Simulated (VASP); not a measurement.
# Mg2PbN2 (P-3m1) in VASP: settings compared

The runs below take Mg2PbN2 through single point, atomic charges, with RPBE, PBE+MBD-FI, PBEsol+D3(BJ), PBEsol.

Everything below comes from runs of VASP 6.6.1. Logs are shortened: lines on timing, memory, paths and dates and some standing lists are left out, and cuts for length are marked.

### Step 1. The structure

The structure is trigonal, space group P-3m1 (No. 164). Conventional cell: a = 3.627 Å, b = 3.627 Å, c = 6.566 Å, α = 90.00°, β = 90.00°, γ = 120.00°. Pb (site symmetry -3m) has 6 N at 2.86 Å and 6 Mg at 3.16 Å as nearest neighbours. Mg (site symmetry 3m) is surrounded by 4 N at 2.14 to 2.24 Å. N (site symmetry 3m) is surrounded by 4 Mg at 2.14 to 2.24 Å.

The cell comes from a database or a generator and needn't be the stable form of this composition.

### Step 2. Single point, RPBE

Input file INCAR:

```
ALGO = Normal ; EDIFF = 1E-7
ENCUT = 500 ; GGA = RP
ISIF = 2 ; ISMEAR = 0
LASPH = T ; LCHARG = T
LELF = T ; LREAL = F
LVHAR = T ; LWAVE = F
NBANDS = 17 ; NELM = 80
PREC = Accurate ; SIGMA = 0.1
```

Input file KPOINTS:

```
k-points
0
Gamma
  9 9 4
```

Input file POSCAR:

```
Mg2PbN2
3.6269
    0.999989943781      0.000000000000      0.000000000000
   -0.499994971877      0.866016694836      0.000000000000
    0.000000000000      0.000000000000      1.810331688219
Pb Mg N
1 2 2
Direct
    0.0000000000      0.0000000000      0.5000000000
    0.3333333333      0.6666666667      0.8612240000
    0.6666666667      0.3333333333      0.1387760000
    0.3333333333      0.6666666667      0.2025450000
    0.6666666667      0.3333333333      0.7974550000
```

Potentials or basis: VASP PAW PBE potentials, release 64 (Pb, Mg, N).

Command:

```console
$ cat potpaw_PBE.64/Pb/POTCAR potpaw_PBE.64/Mg/POTCAR potpaw_PBE.64/N/POTCAR > POTCAR
$ mpirun -np 1 vasp_std > vasp.out
```

OUTCAR:

```text
EDIFF = 1E-7
   ENCUT = 500
   GGA = RP
   ISIF = 2
   ISMEAR = 0
   LASPH = T
   LREAL = F
   NELM = 80
   PREC = Accurate

 ion  position               nearest neighbor table
   1  0.000  0.000  0.500-   4 2.86   5 2.86   4 2.86   5 2.86   5 2.86   4 2.86   2 3.16   3 3.16
                             2 3.16   3 3.16   2 3.16   3 3.16
   2  0.333  0.667  0.861-   5 2.14   5 2.14   5 2.14   4 2.24   3 2.78   3 2.78   3 2.78   1 3.16
                             1 3.16   1 3.16
   3  0.667  0.333  0.139-   4 2.14   4 2.14   4 2.14   5 2.24   2 2.78   2 2.78   2 2.78   1 3.16
                             1 3.16   1 3.16
   4  0.333  0.667  0.203-   3 2.14   3 2.14   3 2.14   2 2.24   1 2.86   1 2.86   1 2.86
   5  0.667  0.333  0.797-   2 2.14   2 2.14   2 2.14   3 2.24   1 2.86   1 2.86   1 2.86

  LATTYP: Found a hexagonal cell.
 ALAT       =     3.6268635271
 C/A-ratio  =     1.8103498935

  Lattice vectors:

 A1 = (   3.6268635271,   0.0000000000,   0.0000000000)
 A2 = (  -1.8134317635,   3.1409559505,   0.0000000000)
 A3 = (   0.0000000000,   0.0000000000,   6.5658920000)

Analysis of symmetry for initial positions (statically):
=====================================================================
 Subroutine PRICEL returns:
 Original cell was already a primitive cell.

 Routine SETGRP: Setting up the symmetry group for a
 hexagonal supercell.

 Subroutine GETGRP returns: Found 12 space group operations
 (whereof 12 operations were pure point group operations)
 out of a pool of 24 trial point group operations.

The static configuration has the point symmetry D_3d.

Analysis of symmetry for dynamics (positions and initial velocities):
=====================================================================
 Subroutine PRICEL returns:
 Original cell was already a primitive cell.

 Routine SETGRP: Setting up the symmetry group for a
 hexagonal supercell.

 Subroutine GETGRP returns: Found 12 space group operations
 (whereof 12 operations were pure point group operations)
 out of a pool of 24 trial point group operations.

The dynamic configuration has the point symmetry D_3d.

 Subroutine INISYM returns: Found 12 space group operations
 (whereof 12 operations are pure point group operations),
 and found     1 'primitive' translations

----------------------------------------------------------------------------------------

                                     Primitive cell

  volume of cell :      74.7975

  direct lattice vectors                    reciprocal lattice vectors
     3.626863527  0.000000000  0.000000000     0.275720328  0.159187205  0.000000000
    -1.813431764  3.140955951  0.000000000     0.000000000  0.318374411  0.000000000
     0.000000000  0.000000000  6.565892000     0.000000000  0.000000000  0.152302231

  length of vectors
     3.626863527  3.626863527  6.565892000     0.318374411  0.318374411  0.152302231

  position of ions in fractional coordinates (direct lattice)
     0.000000000  0.000000000  0.500000000
     0.333333333  0.666666667  0.861224000
     0.666666667  0.333333333  0.138776000
     0.333333333  0.666666667  0.202545000
     0.666666667  0.333333333  0.797455000

  ion indices of the primitive-cell ions
   primitive index   ion index
                 1           1
                 2           2
                 3           3
                 4           4
                 5           5

----------------------------------------------------------------------------------------

 KPOINTS: k-points

Automatic generation of k-mesh.
 Grid dimensions read from file:
 generate k-points for:    9    9    4

 Generating k-lattice:

  Cartesian coordinates                     Fractional coordinates (reciprocal lattice)
     0.030635592  0.017687467  0.000000000     0.111111111  0.000000000  0.000000000
     0.000000000  0.035374935  0.000000000     0.000000000  0.111111111  0.000000000
     0.000000000  0.000000000  0.038075558     0.000000000  0.000000000  0.250000000

  Length of vectors
     0.035374935  0.035374935  0.038075558

  Shift w.r.t. Gamma in fractional coordinates (k-lattice)
     0.000000000  0.000000000  0.000000000

 Subroutine IBZKPT returns following result:
 ===========================================

 Found     43 irreducible k-points:

 Following reciprocal coordinates:
            Coordinates               Weight
  0.000000  0.000000  0.000000      1.000000
  0.111111  0.000000  0.000000      6.000000
  0.222222 -0.000000  0.000000      6.000000
  0.333333  0.000000  0.000000      6.000000
  0.444444 -0.000000  0.000000      6.000000
  0.111111  0.111111  0.000000      6.000000
[... 16 lines left out ...]
  0.222222  0.111111  0.250000     12.000000
 -0.111111  0.333333  0.250000     12.000000
 [... further k-points ...]
   k-points           NKPTS =     43   k-points in BZ     NKDIM =     43   number of bands    NBANDS=     17
   number of dos      NEDOS =    301   number of ions     NIONS =      5
   total plane-waves  NPLWV =  37632
   dimension x,y,z NGX =    28 NGY =   28 NGZ =   48
   dimension x,y,z NGXF=    56 NGYF=   56 NGZF=   96
   ions per type =               1   2   2
   NGX,Y,Z   is equivalent  to a cutoff of  12.83, 12.83, 12.15 a.u.
   NGXF,Y,Z  is equivalent  to a cutoff of  25.67, 25.67, 24.31 a.u.
 SYSTEM =  unknown system
   PREC   = accura    normal or accurate (medium, high low for compatibility)
   ISTART =      0    job   : 0-new  1-cont  2-samecut
   ICHARG =      2    charge: 1-file 2-atom 10-const
   ISPIN  =      1    spin polarized calculation?
   LNONCOLLINEAR =      F non collinear calculations
   LSORBIT =      F    spin-orbit coupling
   LASPH  =      T    aspherical Exc in radial PAW
   ENCUT  =  500.0 eV  36.75 Ry    6.06 a.u.   6.61  6.61 11.97*2*pi/ulx,y,z
   NELM   =     80;   NELMIN=  2; NELMDL= -5     # of ELM steps
   EDIFF  = 0.1E-06   stopping-criterion for ELM
   LREAL  =      F    real-space projection
   EDIFFG = 0.1E-05   stopping-criterion for IOM
   NSW    =      0    number of steps for IOM
   IBRION =     -1    ionic relax: 0-MD 1-quasi-New 2-CG
   NFREE  =      0    steps in history (QN), initial steepest desc. (CG)
   ISIF   =      2    stress and relaxation
   ISYM   =      2    0-nonsym 1-usesym 2-fastsym
   POTIM  = 0.5000    time-step for ionic-motion
   TEBEG  =    0.0;   TEEND  =   0.0 temperature during run
   PSTRESS=    0.0 pullay stress
   NELECT =      18.0000    total number of electrons
   NUPDOWN=      -1.0000    fix difference up-down
   EMIN   =  10.00;   EMAX   =-10.00  energy-range for DOS
   EFERMI =   0.00;   METHOD = LEGACY
   ISMEAR =     0;   SIGMA  =   0.10  broadening in eV -4-tet -1-fermi 0-gaus
   EFERMI_NEDOS =   21; number of points for ismear=-14 and -15
   IALGO  =     38    algorithm
   IMIX   =      4    mixing-type and parameters
     AMIX     =   0.40;   BMIX     =  1.00
     AMIX_MAG =   1.60;   BMIX_MAG =  1.00
  volume/ion in A,a.u.               =      14.96       100.95
  Fermi-wavevector in a.u.,A,eV,Ry     =   1.018287  1.924283 14.107987  1.036908
  Thomas-Fermi vector in A             =   2.151736
   LORBIT       =      0    0 simple, 1 ext, 2 COOP (PROOUT), +10 PAW based schemes
   GGA     = RP    functional components
   LHFCALC =     F    Hartree Fock is set to
   AEXX    =    0.0000 exact exchange contribution
   IVDW    =     0    specifies the selected vdW correction
   LEPSILON=     F    determine dielectric tensor
   LRPA    =     F    only Hartree local field effects (RPA)
 non-spin polarized calculation
 Gauss-broadening in eV      SIGMA  =   0.10
  energy-cutoff  :      500.00
  volume of cell :       74.80
 maximum number of plane-waves:      1944
 NGX is ok and might be reduce to    28
   NGX = 13   NGY = 13   NGZ = 23

 number of electron      18.0000000 magnetization

 Free energy of the ion-electron system (eV)
  ---------------------------------------------------
  ext. energy  EPLUGINS =         0.00000000
  ---------------------------------------------------
  free energy    TOTEN  =       -22.48070329 eV

  energy without entropy =      -22.47995625  energy(sigma->0) =      -22.48032977

 E-fermi :   4.7417     XC(G=0): -10.0902

 val. band max:        4.5670453416   @ k =   0.1111   0.0000   0.5000
 cond. band min:       4.7505110950   @ k =   0.0000   0.0000   0.5000
 fundamental gap:      0.1834657534
 Fermi energy:         4.7416794610

 k-point     1 :       0.0000    0.0000    0.0000
  band No.  band energies     occupation
      1      -9.5201      2.00000
      2      -8.4243      2.00000
      3      -4.7003      2.00000
      4       2.2251      2.00000
      5       2.2298      2.00000
      6       3.2279      2.00000
[... 9 lines left out ...]
     16      14.1009      0.00000
     17      14.4315      0.00000

 k-point     2 :       0.1111    0.0000    0.0000
  band No.  band energies     occupation
      1      -9.4180      2.00000
      2      -8.3723      2.00000
      3      -4.5842      2.00000
      4       1.8420      2.00000
      5       1.9497      2.00000
      6       3.0552      2.00000
[... 9 lines left out ...]
     16      13.7947      0.00000
     17      14.0143      0.00000

 k-point     3 :       0.2222   -0.0000    0.0000
  band No.  band energies     occupation
      1      -9.1361      2.00000
      2      -8.2434      2.00000
      3      -4.2591      2.00000
      4       1.1071      2.00000
      5       1.3837      2.00000
      6       2.7498      2.00000
[... 392 lines left out ...]
 k-point    23 :       0.2222    0.1111    0.2500
  band No.  band energies     occupation
      1      -8.8048      2.00000
      2      -8.2666      2.00000
      3      -3.9583      2.00000
      4       1.0154      2.00000
      5       1.3046      2.00000
      6       2.2114      2.00000
[... 9 lines left out ...]
     16      13.0228      0.00000
     17      13.9234      0.00000

 k-point    24 :      -0.1111    0.3333    0.2500
  band No.  band energies     occupation
      1      -8.7991      2.00000
      2      -8.2767      2.00000
      3      -3.9177      2.00000
      4       0.6807      2.00000
      5       1.1237      2.00000
      6       2.4666      2.00000
[... 9 lines left out ...]
     16      13.4717      0.00000
     17      14.0571      0.00000

 [... further k-points ...]

------------------------ aborting loop because EDIFF is reached ----------------------------------------

  FORCE on cell =-STRESS in cart. coord.  units (eV):
  Direction    XX          YY          ZZ          XY          YZ          ZX
  --------------------------------------------------------------------------------------
  -------------------------------------------------------------------------------------
  Total        0.8794925      0.8794925      0.8433511      0.0000000      0.0000000     -0.0000000
  in kB       18.8389167     18.8389167     18.0647608      0.0000000      0.0000000     -0.0000000
  external PRESSURE =      18.5808647 kB  Pullay stress =       0.0000000 kB

 VOLUME and BASIS-vectors are now :
 -----------------------------------------------------------------------------
  energy-cutoff  :      500.00
  volume of cell :       74.80
      direct lattice vectors                 reciprocal lattice vectors
     3.626863527  0.000000000  0.000000000     0.275720328  0.159187205  0.000000000
    -1.813431764  3.140955951  0.000000000     0.000000000  0.318374411  0.000000000
     0.000000000  0.000000000  6.565892000     0.000000000  0.000000000  0.152302231

 POSITION                                       TOTAL-FORCE (eV/Angst)
 -----------------------------------------------------------------------------------
      0.00000      0.00000      3.28295        -0.000000      0.000000      0.000000
     -0.00000      2.09397      5.65470         0.000000     -0.000000     -0.013343
      1.81343      1.04699      0.91119        -0.000000      0.000000      0.013343
     -0.00000      2.09397      1.32989         0.000000     -0.000000      0.080177
      1.81343      1.04699      5.23600         0.000000      0.000000     -0.080177
 -----------------------------------------------------------------------------------
    total drift:                                0.000000      0.000000      0.000000

  FREE ENERGIE OF THE ION-ELECTRON SYSTEM (eV)
  ---------------------------------------------------
  free  energy   TOTEN  =       -22.4807032920 eV

  energy  without entropy=      -22.4799562512  energy(sigma->0) =      -22.48032977
```

It took 38 s on 1 thread of Intel Xeon 6975P-C (Granite Rapids), shared host; peak memory 0.21 GiB.

Results:

```
Free energy            : -22.4807 eV
Pressure               : 1.9 GPa
Largest force          : 0.080 eV/Å
Band gap on the k mesh : none (metal or under the smearing width)
```

Forces on the atoms (eV/Å):
```
Pb   0.000  0.000  0.000
Mg   0.000  0.000 -0.013
Mg   0.000  0.000  0.013
N    0.000  0.000  0.080
N    0.000  0.000 -0.080
```

Caveat: the PAW data sets were made with another functional, which shifts forces and pressure a little.

### Step 3. Single point, RPBE

Input file run.py:

```python
from ase.calculators.vasp import Vasp
from ase.dft.bandgap import bandgap
from ase.spacegroup import crystal

atoms = crystal(
    ['Pb', 'Mg', 'N'],
    basis=[[0.0, 0.0, 0.5], [0.3333333333, 0.6666666667, 0.861224], [0.3333333333, 0.6666666667, 0.202545]],
    spacegroup=164,
    setting=1,
    cellpar=[3.62686353, 3.62686353, 6.565892, 90.0, 90.0, 120.0],
    primitive_cell=True,
)
calc = Vasp(
    directory='calc',
    xc='rpbe',
    pp='PBE',
    setups='minimal',
    prec='Accurate',
    encut=500,
    ediff=1e-06,
    ismear=0,
    sigma=0.1,
    lreal=False,
    lasph=True,
    nelm=100,
    algo='Fast',
    isif=2,
    lwave=False,
    lcharg=True,
    lelf=True,
    lvhar=True,
    kpts=[9, 9, 4],
    gamma=True,
)
atoms.calc = calc

print('energy (eV):', atoms.get_potential_energy())
print('free energy (eV):', atoms.get_potential_energy(force_consistent=True))
print('forces (eV/A):')
print(atoms.get_forces())
print('stress (eV/A^3, Voigt):', atoms.get_stress())
print('Fermi level (eV):', calc.get_fermi_level())
gap, top, bottom = bandgap(calc)
print('band gap (eV):', gap, 'from (spin, k, band)', top, 'to', bottom)
```

Potentials or basis: VASP PAW PBE potentials, release 64 (Pb, Mg, N).

Command:

```console
$ python run.py
```

What it wrote:

```text
energy (eV): -22.48033028
free energy (eV): -22.4807036
forces (eV/A):
[[-0.          0.         -0.        ]
 [ 0.         -0.         -0.01325559]
 [-0.          0.          0.01325559]
 [-0.          0.          0.07976384]
 [ 0.          0.         -0.07976384]]
stress (eV/A^3, Voigt): [-0.0117733  -0.0117733  -0.01130409 -0.          0.         -0.        ]
Fermi level (eV): 4.74141255
band gap (eV): 0.0 from (spin, k, band) (None, None, None) to (None, None, None)
```

OUTCAR:

```text
ENCUT = 500.000000
   EDIFF = 1.00e-06
   GGA = RP
   PREC = Accurate
   ISIF = 2
   ISMEAR = 0
   NELM = 100
[... 622 lines left out ...]
      1.81343      1.04699      0.91119        -0.000000      0.000000      0.013256
     -0.00000      2.09397      1.32989        -0.000000      0.000000      0.079764
      1.81343      1.04699      5.23600         0.000000      0.000000     -0.079764
 -----------------------------------------------------------------------------------
    total drift:                                0.000000      0.000000      0.000000

  FREE ENERGIE OF THE ION-ELECTRON SYSTEM (eV)
  ---------------------------------------------------
  free  energy   TOTEN  =       -22.4807035991 eV

  energy  without entropy=      -22.4799569669  energy(sigma->0) =      -22.48033028
```

INCAR:

```text
ENCUT = 500.000000
SIGMA = 0.100000
EDIFF = 1.00e-06
ALGO = Fast
GGA = RP
PREC = Accurate
ISIF = 2
ISMEAR = 0
NELM = 100
LASPH = .TRUE.
LCHARG = .TRUE.
LELF = .TRUE.
LVHAR = .TRUE.
LWAVE = .FALSE.
LREAL = .FALSE.
```

Wall time 36 s (1 thread of Intel Xeon 6975P-C (Granite Rapids), shared host); peak memory 0.21 GiB.

Results:

| Property | Result |
| --- | --- |
| Free energy | -22.4807 eV |
| Pressure | 1.9 GPa |
| Largest force | 0.080 eV/Å |
| Band gap on the k mesh | none (metal or under the smearing width) |

Forces on the atoms (eV/Å):
```
Pb   0.000  0.000  0.000
Mg   0.000  0.000 -0.013
Mg   0.000  0.000  0.013
N    0.000  0.000  0.080
N    0.000  0.000 -0.080
```

Stress tensor (GPa, compression positive):
```
1.89 0.00 0.00
0.00 1.89 0.00
0.00 0.00 1.81
```

Caveat: the PAW data sets were made with another functional, which shifts forces and pressure a little.

### Step 4. Single point, PBE+MBD-FI, spin-orbit coupling, no magnetisation (cell strained at random at fixed volume)

Input file INCAR:

```
PREC     = Accurate       # precision mode
ENCUT    = 500            # plane-wave cutoff, eV
EDIFF    = 1E-6           # SCF threshold, eV
ISMEAR   = 0              # smearing method
SIGMA    = 0.05           # smearing width, eV
LREAL    = False          # projectors in reciprocal space
LASPH    = True           # aspherical terms in the spheres
NELM     = 60             # most SCF steps
ALGO     = Normal         # electronic algorithm
ISIF     = 2              # what is computed and relaxed
LWAVE    = False          # write WAVECAR
LCHARG   = False          # write CHGCAR
MAGMOM   = 0 0 0 0 0 0 0 0 0 0 0 0 0 0 0 # initial moments
LORBIT   = 11             # projections on sites
LSORBIT  = True           # spin-orbit coupling
GGA_COMPAT= False        
GGA      = PE             # functional
IVDW     = 263            # dispersion correction
```

Input file KPOINTS:

```
regular mesh
0
Gamma
  7 7 3
```

Input file POSCAR:

```
Mg2PbN2
1.0
    3.6107990000     -0.0213040000     -0.0359510000
   -1.8238490000      3.1834860000     -0.0084620000
   -0.0650840000     -0.0552660000      6.5301800000
Pb Mg N
1 2 2
Direct
    0.0000000000      0.0000000000      0.5000000000
    0.3333333333      0.6666666667      0.8612240000
    0.6666666667      0.3333333333      0.1387760000
    0.3333333333      0.6666666667      0.2025450000
    0.6666666667      0.3333333333      0.7974550000
```

Command:

```console
$ cat potpaw_PBE.64/Pb/POTCAR potpaw_PBE.64/Mg/POTCAR potpaw_PBE.64/N/POTCAR > POTCAR
$ mpirun -np 1 vasp_ncl > vasp.out
```

It took 5 min on 1 thread of Intel Xeon 6975P-C (Granite Rapids), shared host; peak memory 0.45 GiB.

It converged, with:

* Free energy: -25.8533 eV
* Pressure: -4.0 GPa
* Largest force: 0.155 eV/Å
* Valence electrons inside the program's atomic spheres: Pb 3.02; Mg 0.41; N 3.60
* Hirshfeld charges: Pb +0.36; Mg +0.25; N -0.42 e
* Dispersion energy per atom: -0.307 eV

Forces in eV/Å, atoms in the order of the input:
```
Pb   0.000  0.000  0.000
Mg   0.040  0.047 -0.080
Mg  -0.040 -0.047  0.080
N    0.107  0.105 -0.039
N   -0.107 -0.105  0.039
```

Stress tensor (GPa, compression positive):
```
-3.66  0.68  1.33
 0.68 -5.35  1.08
 1.33  1.08 -3.01
```

[end of part 1 of 2]
